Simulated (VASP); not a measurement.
# CaC2 (Pnnm) in VASP: single point with PBEsol

Aim: the single point of CaC2 with PBEsol.

Program: VASP 6.6.1. These are calculated values, not measurements. Logs are shortened: lines on timing, memory, paths and dates and some standing lists are left out, and cuts for length are marked.

## 1. The cell of the first run

The structure is orthorhombic, space group Pnnm (No. 58). Conventional cell: a = 4.407 Å, b = 5.904 Å, c = 3.897 Å, α = 90.00°, β = 90.00°, γ = 90.00°. Within 3.5 Å of Ca (site symmetry 2/m) lie 12 C at 2.62 to 3.37 Å. C (site symmetry m) has 1 C at 1.26 Å within 1.7 Å.

## 2. Single point, PBEsol

Contents of INCAR:

```
SYSTEM = CaC2
PREC = Accurate
ENCUT = 1300
EDIFF = 1E-6
ISMEAR = 0
SIGMA = 0.1
LREAL = .FALSE.
LASPH = .TRUE.
NELM = 120
ALGO = Normal
ISIF = 2
LWAVE = .FALSE.
LCHARG = .FALSE.
GGA = PS
NBANDS = 27
GGA_COMPAT = .FALSE.
```

Contents of KPOINTS:

```
Automatic mesh
0
G
  4 4 6
  0 0 0
```

Contents of POSCAR:

```
CaC2
1.0
    4.4072330000      0.0000000000      0.0000000000
    0.0000000000      5.9043490000      0.0000000000
    0.0000000000      0.0000000000      3.8973430000
Ca C
2 4
Direct
    0.0000000000      0.0000000000      0.0000000000
    0.5000000000      0.5000000000      0.5000000000
    0.8866570000      0.5644680000      0.0000000000
    0.6133430000      0.0644680000      0.5000000000
    0.3866570000      0.9355320000      0.5000000000
    0.1133430000      0.4355320000      0.0000000000
```

Potentials or basis: VASP PAW PBE potentials, release 64 (Ca_sv, C_h).

Run with:

```bash
> cat potpaw_PBE.64/Ca_sv/POTCAR potpaw_PBE.64/C_h/POTCAR > POTCAR
> mpirun -np 1 vasp_std > vasp.out
```

OUTCAR:

```text
SYSTEM = CaC2
   PREC = Accurate
   ENCUT = 1300
   EDIFF = 1E-6
   ISMEAR = 0
   LREAL = .FALSE.
   LASPH = .TRUE.
   NELM = 120
   ISIF = 2
   GGA = PS

 ion  position               nearest neighbor table
   1  0.000  0.000  0.000-
   2  0.500  0.500  0.500-
   3  0.887  0.564  0.000-   6 1.26
   4  0.613  0.064  0.500-   5 1.26
   5  0.387  0.936  0.500-   4 1.26
   6  0.113  0.436  0.000-   3 1.26

  LATTYP: Found a simple orthorhombic cell.
 ALAT       =     3.8973430000
 B/A-ratio  =     1.1308301579
 C/A-ratio  =     1.5149677614

  Lattice vectors:

 A1 = (   0.0000000000,   0.0000000000,   3.8973430000)
 A2 = (   4.4072330000,   0.0000000000,   0.0000000000)
 A3 = (   0.0000000000,   5.9043490000,   0.0000000000)

Analysis of symmetry for initial positions (statically):
=====================================================================
 Subroutine PRICEL returns:
 Original cell was already a primitive cell.

 Routine SETGRP: Setting up the symmetry group for a
 simple orthorhombic supercell.

 Subroutine GETGRP returns: Found  8 space group operations
 (whereof  4 operations were pure point group operations)
 out of a pool of  8 trial point group operations.

The static configuration has the point symmetry C_2h.
 The point group associated with its full space group is D_2h.

Analysis of symmetry for dynamics (positions and initial velocities):
=====================================================================
 Subroutine PRICEL returns:
 Original cell was already a primitive cell.

 Routine SETGRP: Setting up the symmetry group for a
 simple orthorhombic supercell.

 Subroutine GETGRP returns: Found  8 space group operations
 (whereof  4 operations were pure point group operations)
 out of a pool of  8 trial point group operations.

The dynamic configuration has the point symmetry C_2h.
 The point group associated with its full space group is D_2h.

 Subroutine INISYM returns: Found  8 space group operations
 (whereof  4 operations are pure point group operations),
 and found     1 'primitive' translations

----------------------------------------------------------------------------------------

                                     Primitive cell

  volume of cell :     101.4160

  direct lattice vectors                    reciprocal lattice vectors
     4.407233000  0.000000000  0.000000000     0.226899735  0.000000000  0.000000000
     0.000000000  5.904349000  0.000000000     0.000000000  0.169366682  0.000000000
     0.000000000  0.000000000  3.897343000     0.000000000  0.000000000  0.256585063

  length of vectors
     4.407233000  5.904349000  3.897343000     0.226899735  0.169366682  0.256585063

  position of ions in fractional coordinates (direct lattice)
     0.000000000  0.000000000  0.000000000
     0.500000000  0.500000000  0.500000000
     0.886657000  0.564468000  0.000000000
     0.613343000  0.064468000  0.500000000
     0.386657000  0.935532000  0.500000000
     0.113343000  0.435532000  0.000000000

  ion indices of the primitive-cell ions
   primitive index   ion index
                 1           1
                 2           2
                 3           3
                 4           4
                 5           5
                 6           6

----------------------------------------------------------------------------------------

 KPOINTS: Automatic mesh

Automatic generation of k-mesh.
 Grid dimensions read from file:
 generate k-points for:    4    4    6

 Generating k-lattice:

  Cartesian coordinates                     Fractional coordinates (reciprocal lattice)
     0.056724934  0.000000000  0.000000000     0.250000000  0.000000000  0.000000000
     0.000000000  0.042341671  0.000000000     0.000000000  0.250000000  0.000000000
     0.000000000  0.000000000  0.042764177     0.000000000  0.000000000  0.166666667

  Length of vectors
     0.056724934  0.042341671  0.042764177

  Shift w.r.t. Gamma in fractional coordinates (k-lattice)
     0.000000000  0.000000000  0.000000000

 Subroutine IBZKPT returns following result:
 ===========================================

 Found     36 irreducible k-points:

 Following reciprocal coordinates:
            Coordinates               Weight
  0.000000  0.000000  0.000000      1.000000
  0.250000  0.000000  0.000000      2.000000
  0.500000  0.000000  0.000000      1.000000
  0.000000  0.250000  0.000000      2.000000
  0.250000  0.250000  0.000000      4.000000
  0.500000  0.250000  0.000000      2.000000
[... 16 lines left out ...]
  0.250000  0.250000  0.333333      8.000000
  0.500000  0.250000  0.333333      4.000000
 [... further k-points ...]
   k-points           NKPTS =     36   k-points in BZ     NKDIM =     36   number of bands    NBANDS=     27
   number of dos      NEDOS =    301   number of ions     NIONS =      6
   total plane-waves  NPLWV = 181440
   dimension x,y,z NGX =    54 NGY =   70 NGZ =   48
   dimension x,y,z NGXF=   108 NGYF=  140 NGZF=   96
   ions per type =               2   4
   NGX,Y,Z   is equivalent  to a cutoff of  20.37, 19.71, 20.47 a.u.
   NGXF,Y,Z  is equivalent  to a cutoff of  40.74, 39.42, 40.95 a.u.
 SYSTEM =  CaC2
   PREC   = accura    normal or accurate (medium, high low for compatibility)
   ISTART =      0    job   : 0-new  1-cont  2-samecut
   ICHARG =      2    charge: 1-file 2-atom 10-const
   ISPIN  =      1    spin polarized calculation?
   LNONCOLLINEAR =      F non collinear calculations
   LSORBIT =      F    spin-orbit coupling
   LASPH  =      T    aspherical Exc in radial PAW
   ENCUT  = 1300.0 eV  95.55 Ry    9.77 a.u.  12.96 17.36 11.46*2*pi/ulx,y,z
   NELM   =    120;   NELMIN=  2; NELMDL= -5     # of ELM steps
   EDIFF  = 0.1E-05   stopping-criterion for ELM
   LREAL  =      F    real-space projection
   EDIFFG = 0.1E-04   stopping-criterion for IOM
   NSW    =      0    number of steps for IOM
   IBRION =     -1    ionic relax: 0-MD 1-quasi-New 2-CG
   NFREE  =      0    steps in history (QN), initial steepest desc. (CG)
   ISIF   =      2    stress and relaxation
   ISYM   =      2    0-nonsym 1-usesym 2-fastsym
   POTIM  = 0.5000    time-step for ionic-motion
   TEBEG  =    0.0;   TEEND  =   0.0 temperature during run
   PSTRESS=    0.0 pullay stress
   NELECT =      36.0000    total number of electrons
   NUPDOWN=      -1.0000    fix difference up-down
   EMIN   =  10.00;   EMAX   =-10.00  energy-range for DOS
   EFERMI =   0.00;   METHOD = LEGACY
   ISMEAR =     0;   SIGMA  =   0.10  broadening in eV -4-tet -1-fermi 0-gaus
   EFERMI_NEDOS =   21; number of points for ismear=-14 and -15
   IALGO  =     38    algorithm
   IMIX   =      4    mixing-type and parameters
     AMIX     =   0.40;   BMIX     =  1.00
     AMIX_MAG =   1.60;   BMIX_MAG =  1.00
  volume/ion in A,a.u.               =      16.90       114.06
  Fermi-wavevector in a.u.,A,eV,Ry     =   1.159151  2.190478 18.281218  1.343632
  Thomas-Fermi vector in A             =   2.295747
   LORBIT       =      0    0 simple, 1 ext, 2 COOP (PROOUT), +10 PAW based schemes
   GGA     = PS    functional components
   LHFCALC =     F    Hartree Fock is set to
   AEXX    =    0.0000 exact exchange contribution
   IVDW    =     0    specifies the selected vdW correction
   LEPSILON=     F    determine dielectric tensor
   LRPA    =     F    only Hartree local field effects (RPA)
 non-spin polarized calculation
 Gauss-broadening in eV      SIGMA  =   0.10
  energy-cutoff  :     1300.00
  volume of cell :      101.42
 maximum number of plane-waves:     10849
 NGX is ok and might be reduce to    54
   NGX = 25   NGY = 35   NGZ = 23

 number of electron      36.0000001 magnetization

 Free energy of the ion-electron system (eV)
  ---------------------------------------------------
  ext. energy  EPLUGINS =         0.00000000
  ---------------------------------------------------
  free energy    TOTEN  =       -42.05961794 eV

  energy without entropy =      -42.05961794  energy(sigma->0) =      -42.05961794

 E-fermi :   1.3553     XC(G=0):  -9.3418

 val. band max:        0.8129152252   @ k =   0.5000   0.0000   0.0000
 cond. band min:       3.5885303212   @ k =   0.0000   0.0000   0.0000
 fundamental gap:      2.7756150961
 Fermi energy:         1.3552547061

 k-point     1 :       0.0000    0.0000    0.0000
  band No.  band energies     occupation
      1     -37.6247      2.00000
      2     -37.6153      2.00000
      3     -18.7805      2.00000
      4     -18.7657      2.00000
      5     -18.7191      2.00000
      6     -18.6857      2.00000
[... 19 lines left out ...]
     26       6.9453      0.00000
     27       8.0760      0.00000

 k-point     2 :       0.2500    0.0000    0.0000
  band No.  band energies     occupation
      1     -37.6228      2.00000
      2     -37.6161      2.00000
      3     -18.7793      2.00000
      4     -18.7687      2.00000
      5     -18.7431      2.00000
      6     -18.6980      2.00000
[... 19 lines left out ...]
     26       7.3994      0.00000
     27       7.6104      0.00000

 k-point     3 :       0.5000    0.0000    0.0000
  band No.  band energies     occupation
      1     -37.6189      2.00000
      2     -37.6189      2.00000
      3     -18.7846      2.00000
      4     -18.7846      2.00000
      5     -18.7288      2.00000
      6     -18.7288      2.00000
[... 19 lines left out ...]
     26       6.9962      0.00000
     27       8.3118      0.00000

 k-point     4 :       0.0000    0.2500    0.0000
  band No.  band energies     occupation
      1     -37.6233      2.00000
      2     -37.6167      2.00000
      3     -18.7702      2.00000
      4     -18.7594      2.00000
      5     -18.7253      2.00000
      6     -18.7022      2.00000
[... 19 lines left out ...]
     26       7.2143      0.00000
     27       7.8294      0.00000

 k-point     5 :       0.2500    0.2500    0.0000
  band No.  band energies     occupation
      1     -37.6218      2.00000
      2     -37.6171      2.00000
      3     -18.7947      2.00000
      4     -18.7678      2.00000
      5     -18.7351      2.00000
      6     -18.6967      2.00000
[... 19 lines left out ...]
     26       7.4142      0.00000
     27       7.6462      0.00000

 k-point     6 :       0.5000    0.2500    0.0000
  band No.  band energies     occupation
      1     -37.6189      2.00000
      2     -37.6189      2.00000
      3     -18.8044      2.00000
      4     -18.8044      2.00000
      5     -18.7112      2.00000
      6     -18.7112      2.00000
[... 444 lines left out ...]
      1     -37.6146      2.00000
      2     -37.6146      2.00000
      3     -18.7764      2.00000
      4     -18.7764      2.00000
      5     -18.7308      2.00000
      6     -18.7308      2.00000
[... 19 lines left out ...]
     26       7.8692      0.00000
     27       7.9859      0.00000

 k-point    22 :       0.0000    0.2500    0.3333
  band No.  band energies     occupation
      1     -37.6173      2.00000
      2     -37.6139      2.00000
      3     -18.7813      2.00000
      4     -18.7643      2.00000
      5     -18.7385      2.00000
      6     -18.7271      2.00000
[... 19 lines left out ...]
     26       7.3808      0.00000
     27       7.5614      0.00000

 k-point    23 :       0.2500    0.2500    0.3333
  band No.  band energies     occupation
      1     -37.6163      2.00000
      2     -37.6139      2.00000
      3     -18.7678      2.00000
      4     -18.7663      2.00000
      5     -18.7587      2.00000
      6     -18.7286      2.00000
[... 19 lines left out ...]
     26       7.5470      0.00000
     27       7.7849      0.00000

 k-point    24 :       0.5000    0.2500    0.3333
  band No.  band energies     occupation
      1     -37.6146      2.00000
      2     -37.6146      2.00000
      3     -18.7764      2.00000
      4     -18.7764      2.00000
      5     -18.7364      2.00000
      6     -18.7364      2.00000
[... 19 lines left out ...]
     26       7.6380      0.00000
     27       7.8895      0.00000

 [... further k-points ...]

------------------------ aborting loop because EDIFF is reached ----------------------------------------

  FORCE on cell =-STRESS in cart. coord.  units (eV):
  Direction    XX          YY          ZZ          XY          YZ          ZX
  --------------------------------------------------------------------------------------
  -------------------------------------------------------------------------------------
  Total       -1.4626130     -1.3702442     -1.4953543      0.0000000      0.0000000      0.0000000
  in kB      -23.1064565    -21.6472085    -23.6237052      0.0000000      0.0000000      0.0000000
  external PRESSURE =     -22.7924567 kB  Pullay stress =       0.0000000 kB

 VOLUME and BASIS-vectors are now :
 -----------------------------------------------------------------------------
  energy-cutoff  :     1300.00
  volume of cell :      101.42
      direct lattice vectors                 reciprocal lattice vectors
     4.407233000  0.000000000  0.000000000     0.226899735  0.000000000  0.000000000
     0.000000000  5.904349000  0.000000000     0.000000000  0.169366682  0.000000000
     0.000000000  0.000000000  3.897343000     0.000000000  0.000000000  0.256585063

 POSITION                                       TOTAL-FORCE (eV/Angst)
 -----------------------------------------------------------------------------------
      0.00000      0.00000      0.00000         0.000000      0.000000      0.000000
      2.20362      2.95217      1.94867         0.000000      0.000000      0.000000
      3.90770      3.33282      0.00000        -0.049739     -0.006576     -0.000000
      2.70315      0.38064      1.94867         0.049739     -0.006576     -0.000000
      1.70409      5.52371      1.94867        -0.049739      0.006576      0.000000
      0.49953      2.57153      0.00000         0.049739      0.006576      0.000000
 -----------------------------------------------------------------------------------
    total drift:                               -0.000000     -0.000000     -0.000000

  FREE ENERGIE OF THE ION-ELECTRON SYSTEM (eV)
  ---------------------------------------------------
  free  energy   TOTEN  =       -42.0596179416 eV

  energy  without entropy=      -42.0596179416  energy(sigma->0) =      -42.05961794
```

Wall time 8.2 min (1 thread of AMD EPYC 7R43 (Zen 3), shared host); peak memory 0.57 GiB.

What came out:

```
Free energy            : -42.0596 eV
Pressure               : -2.3 GPa
Largest force          : 0.050 eV/Å
Band gap on the k mesh : 2.78 eV (least direct gap 3.11 eV)
```

Forces on the atoms (eV/Å):
```
Ca   0.000  0.000  0.000
Ca   0.000  0.000  0.000
C   -0.050 -0.007  0.000
C    0.050 -0.007  0.000
C   -0.050  0.007  0.000
C    0.050  0.007  0.000
```

Stress tensor (GPa, compression positive):
```
-2.31  0.00  0.00
 0.00 -2.16  0.00
 0.00  0.00 -2.36
```

Caveat: the PAW data sets were made with another functional, which shifts forces and pressure a little.
